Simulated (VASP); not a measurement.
# LaPt2 (Fd-3m) in VASP: a series of runs, part 2 of 2

VASP 6.6.1. The steps go on from the part before.

**3. Electric field gradients, PBE**

Contents of INCAR:

```
SYSTEM = LaPt2
PREC = Accurate
ENCUT = 520
EDIFF = 1E-8
ISMEAR = -1
SIGMA = 0.05
LREAL = .FALSE.
LASPH = .TRUE.
NELM = 100
ALGO = Fast
ISIF = 2
LWAVE = .FALSE.
LCHARG = .FALSE.
GGA = PE
LEFG = .TRUE.
NBANDS = 40
```

Contents of KPOINTS:

```
regular mesh
0
G
  8 8 8
  0 0 0
```

Contents of POSCAR:

```
LaPt2
1.0
    0.0000000000      3.8870000000      3.8870000000
    3.8870000000      0.0000000000      3.8870000000
    3.8870000000      3.8870000000      0.0000000000
La Pt
2 4
Direct
    0.5000000000      0.5000000000      0.5000000000
    0.7500000000      0.7500000000      0.7500000000
    0.1250000000      0.1250000000      0.1250000000
    0.6250000000      0.1250000000      0.1250000000
    0.1250000000      0.1250000000      0.6250000000
    0.1250000000      0.6250000000      0.1250000000
```

Potentials or basis: VASP PAW PBE potentials, release 64 (La, Pt).

Command:

```sh
> cat potpaw_PBE.64/La/POTCAR potpaw_PBE.64/Pt/POTCAR > POTCAR
> mpirun -np 1 vasp_std > vasp.out
```

OUTCAR:

```text
SYSTEM = LaPt2
   PREC = Accurate
   ENCUT = 520
   EDIFF = 1E-8
   ISMEAR = -1
   LREAL = .FALSE.
   LASPH = .TRUE.
   NELM = 100
   ISIF = 2
   GGA = PE

 ion  position               nearest neighbor table
   1  0.500  0.500  0.500-   3 3.22   5 3.22   6 3.22   3 3.22   4 3.22   5 3.22   3 3.22   4 3.22
                             6 3.22   4 3.22   5 3.22   6 3.22   2 3.37   2 3.37   2 3.37   2 3.37
   2  0.750  0.750  0.750-   4 3.22   5 3.22   6 3.22   3 3.22   4 3.22   6 3.22   3 3.22   4 3.22
                             5 3.22   3 3.22   5 3.22   6 3.22   1 3.37   1 3.37   1 3.37   1 3.37
   3  0.125  0.125  0.125-   4 2.75   5 2.75   6 2.75   5 2.75   6 2.75   4 2.75   1 3.22   2 3.22
                             1 3.22   2 3.22   1 3.22   2 3.22
   4  0.625  0.125  0.125-   3 2.75   5 2.75   6 2.75   3 2.75   5 2.75   6 2.75   2 3.22   1 3.22
                             1 3.22   2 3.22   2 3.22   1 3.22
   5  0.125  0.125  0.625-   3 2.75   3 2.75   4 2.75   6 2.75   6 2.75   4 2.75   1 3.22   2 3.22
                             1 3.22   2 3.22   1 3.22   2 3.22
   6  0.125  0.625  0.125-   3 2.75   5 2.75   3 2.75   4 2.75   5 2.75   4 2.75   2 3.22   1 3.22
                             2 3.22   2 3.22   1 3.22   1 3.22

  LATTYP: Found a face centered cubic cell.
 ALAT       =     7.7740000000

  Lattice vectors:

 A1 = (   0.0000000000,   3.8870000000,   3.8870000000)
 A2 = (   3.8870000000,   0.0000000000,   3.8870000000)
 A3 = (   3.8870000000,   3.8870000000,   0.0000000000)

Analysis of symmetry for initial positions (statically):
=====================================================================
 Subroutine PRICEL returns:
 Original cell was already a primitive cell.

 Routine SETGRP: Setting up the symmetry group for a
 face centered cubic supercell.

 Subroutine GETGRP returns: Found 48 space group operations
 (whereof 24 operations were pure point group operations)
 out of a pool of 48 trial point group operations.

The static configuration has the point symmetry T_d .
 The point group associated with its full space group is O_h .

Analysis of symmetry for dynamics (positions and initial velocities):
=====================================================================
 Subroutine PRICEL returns:
 Original cell was already a primitive cell.

 Routine SETGRP: Setting up the symmetry group for a
 face centered cubic supercell.

 Subroutine GETGRP returns: Found 48 space group operations
 (whereof 24 operations were pure point group operations)
 out of a pool of 48 trial point group operations.

The dynamic configuration has the point symmetry T_d .
 The point group associated with its full space group is O_h .

 Subroutine INISYM returns: Found 48 space group operations
 (whereof 24 operations are pure point group operations),
 and found     1 'primitive' translations

----------------------------------------------------------------------------------------

                                     Primitive cell

  volume of cell :     117.4556

  direct lattice vectors                    reciprocal lattice vectors
     0.000000000  3.887000000  3.887000000    -0.128633908  0.128633908  0.128633908
     3.887000000  0.000000000  3.887000000     0.128633908 -0.128633908  0.128633908
     3.887000000  3.887000000  0.000000000     0.128633908  0.128633908 -0.128633908

  length of vectors
[... 123 lines left out ...]
  energy-cutoff  :      520.00
  volume of cell :      117.46
 maximum number of plane-waves:      3180
 NGX is ok and might be reduce to    42
   NGX = 21   NGY = 21   NGZ = 21

 number of electron      62.0000003 magnetization

 Free energy of the ion-electron system (eV)
  ---------------------------------------------------
  ext. energy  EPLUGINS =         0.00000000
  ---------------------------------------------------
  free energy    TOTEN  =       -40.56614017 eV

  energy without entropy =      -40.55147422  energy(sigma->0) =      -40.55880720

 E-fermi :  11.1641     XC(G=0): -12.1313

 val. band max:       11.1401375409   @ k =   0.5000   0.1250   0.0000
 cond. band min:      11.1967569039   @ k =   0.3750   0.0000   0.0000
 fundamental gap:      0.0566193630
 Fermi energy:        11.1640672311

 k-point     1 :       0.0000    0.0000    0.0000
  band No.  band energies     occupation
      1     -21.6826      2.00000
      2     -21.2508      2.00000
      3      -5.8701      2.00000
      4      -5.8701      2.00000
      5      -5.8701      2.00000
      6      -4.9732      2.00000
[... 1021 lines left out ...]
     39      13.2782      0.00000
     40      13.4161      0.00000

 [... further k-points ...]

------------------------ aborting loop because EDIFF is reached ----------------------------------------

  FORCE on cell =-STRESS in cart. coord.  units (eV):
  Direction    XX          YY          ZZ          XY          YZ          ZX
  --------------------------------------------------------------------------------------
  -------------------------------------------------------------------------------------
  Total        3.6387727      3.6387727      3.6387727      0.0000000      0.0000000     -0.0000000
  in kB       49.6354417     49.6354417     49.6354417      0.0000000      0.0000000     -0.0000000
  external PRESSURE =      49.6354417 kB  Pullay stress =       0.0000000 kB

 VOLUME and BASIS-vectors are now :
 -----------------------------------------------------------------------------
  energy-cutoff  :      520.00
  volume of cell :      117.46
      direct lattice vectors                 reciprocal lattice vectors
     0.000000000  3.887000000  3.887000000    -0.128633908  0.128633908  0.128633908
     3.887000000  0.000000000  3.887000000     0.128633908 -0.128633908  0.128633908
     3.887000000  3.887000000  0.000000000     0.128633908  0.128633908 -0.128633908

 POSITION                                       TOTAL-FORCE (eV/Angst)
 -----------------------------------------------------------------------------------
      3.88700      3.88700      3.88700        -0.000000     -0.000000     -0.000000
      5.83050      5.83050      5.83050         0.000000      0.000000      0.000000
      0.97175      0.97175      0.97175         0.000000      0.000000      0.000000
      0.97175      2.91525      2.91525         0.000000      0.000000      0.000000
      2.91525      2.91525      0.97175         0.000000      0.000000      0.000000
      2.91525      0.97175      2.91525         0.000000      0.000000      0.000000
 -----------------------------------------------------------------------------------
    total drift:                               -0.000000     -0.000000     -0.000000

  FREE ENERGIE OF THE ION-ELECTRON SYSTEM (eV)
  ---------------------------------------------------
  free  energy   TOTEN  =       -40.5661401725 eV

  energy  without entropy=      -40.5514742211  energy(sigma->0) =      -40.55880720

 Electric field gradients (V/A^2)
---------------------------------------------------------------------
 ion       V_xx      V_yy      V_zz      V_xy      V_xz      V_yz
---------------------------------------------------------------------
   1      -0.000    -0.000     0.000     0.000     0.000     0.000
   2       0.000     0.000    -0.000     0.000     0.000     0.000
   3       0.000    -0.000    -0.000  -124.662  -124.662  -124.662
   4       0.000    -0.000    -0.000   124.662   124.662  -124.663
   5      -0.000    -0.000     0.000  -124.663   124.662   124.662
   6      -0.000     0.000    -0.000   124.662  -124.663   124.662
---------------------------------------------------------------------

 Electric field gradients after diagonalization (V/A^2)
 (convention: |V_zz| > |V_xx| > |V_yy|)
----------------------------------------------------------------------
 ion       V_xx      V_yy      V_zz     asymmetry (V_yy - V_xx)/ V_zz
----------------------------------------------------------------------
   1      -0.000    -0.000     0.001       0.000
   2      -0.000    -0.000     0.001       0.000
   3     124.662   124.662  -249.325       0.000
   4     124.663   124.662  -249.325       0.000
   5     124.663   124.662  -249.325       0.000
   6     124.663   124.662  -249.325       0.000
----------------------------------------------------------------------

           NMR quadrupolar parameters

 Cq : quadrupolar parameter    Cq=e*Q*V_zz/h
 eta: asymmetry parameters     (V_yy - V_xx)/ V_zz
 Q  : nuclear electric quadrupole moment in mb (millibarn)
----------------------------------------------------------------------
 ion       Cq(MHz)       eta       Q (mb)
----------------------------------------------------------------------
   1       0.000       0.000       1.000
   2       0.000       0.000       1.000
   3      -0.603       0.000       1.000
   4      -0.603       0.000       1.000
   5      -0.603       0.000       1.000
   6      -0.603       0.000       1.000
----------------------------------------------------------------------
```

OSZICAR:

```text
N       E                     dE             d eps       ncg     rms          rms(c)
[... 13 lines left out ...]
RMM:  90    -0.405661404710E+02    0.68086E-07   -0.20593E-07  2234   0.156E-03    0.284E-03
RMM:  91    -0.405661403963E+02    0.74615E-07   -0.17815E-07  2368   0.161E-03    0.225E-03
RMM:  92    -0.405661403343E+02    0.62039E-07   -0.15385E-07  2343   0.200E-03    0.175E-03
RMM:  93    -0.405661402529E+02    0.81392E-07   -0.13743E-07  2360   0.239E-03    0.119E-03
RMM:  94    -0.405661402198E+02    0.33119E-07   -0.11961E-07  2330   0.224E-03    0.849E-04
RMM:  95    -0.405661401871E+02    0.32733E-07   -0.10092E-07  2160   0.211E-03    0.601E-04
RMM:  96    -0.405661401682E+02    0.18879E-07   -0.76913E-08  1970   0.181E-03    0.469E-04
RMM:  97    -0.405661401725E+02   -0.42992E-08   -0.52034E-08  1886   0.152E-03
   1 F= -.40566140E+02 E0= -.40558807E+02  d E =-.146660E-01
```

stdout:

```text
POSCAR found type information on POSCAR LaPt
 POSCAR found :  2 types and       6 ions
 scaLAPACK will be used
[... 66 lines left out ...]
 num prob  num prob  num prob  num prob  num prob  num prob  num prob  num prob  num prob  num prob  num prob  num prob  num prob  num prob  num prob  num prob  num prob  num prob  num prob  num prob WARNING in EDDRMM: call to ZHEGV failed, returncode =   8  4     31
 num prob  num prob  num prob  num prob  num prob  num prob  num prob  num prob  num prob  num prob  num prob  num prob  num prob  num prob  num prob  num prob  num prob RMM:  82    -0.405661402690E+02   -0.80616E-07   -0.65265E-07  2160   0.204E-03    0.296E-03
 num prob  num prob  num prob  num prob  num prob  num prob  num prob  num prob  num prob  num prob  num prob WARNING in EDDRMM: call to ZHEGV failed, returncode =   6  3      1
 num prob  num prob  num pr
```

Run time: 14 min. Hardware: 1 thread of Intel Xeon 6975P-C (Granite Rapids), shared host; peak memory 0.35 GiB.

Results:

```
Free energy            : -40.5661 eV
Pressure               : 5.0 GPa
Band gap on the k mesh : none (metal or under the smearing width)
```

Levels at points of the mesh, in eV from the Fermi level:
| k point | band 27 | band 28 | band 29 | band 30 | band 31 | band 32 | band 33 | band 34 | band 35 | band 36 |
| --- | --- | --- | --- | --- | --- | --- | --- | --- | --- | --- |
| (0.00, 0.00, 0.00) | -1.51 | -1.51 | 0.08 | 0.08 | 0.08 | 0.25 | 1.82 | 1.83 | 1.83 | 1.84 |
| (0.50, 0.00, 0.00) | -2.15 | -1.70 | -1.70 | 0.06 | 0.06 | 0.22 | 0.34 | 1.66 | 1.74 | 1.85 |
| (0.50, 0.50, 0.00) | -1.95 | -1.95 | -1.89 | -1.89 | 0.18 | 0.18 | 1.17 | 1.17 | 1.63 | 1.63 |

Electric field gradients, principal values (V/Å²):
```
atom      Vxx      Vyy       Vzz
1 La    0.000    0.000     0.001
2 La    0.000    0.000     0.001
3 Pt  124.662  124.662  -249.325
4 Pt  124.662  124.663  -249.325
5 Pt  124.662  124.663  -249.325
6 Pt  124.662  124.663  -249.325
```

Spin-orbit coupling is left out, which matters for the levels of La, Pt.
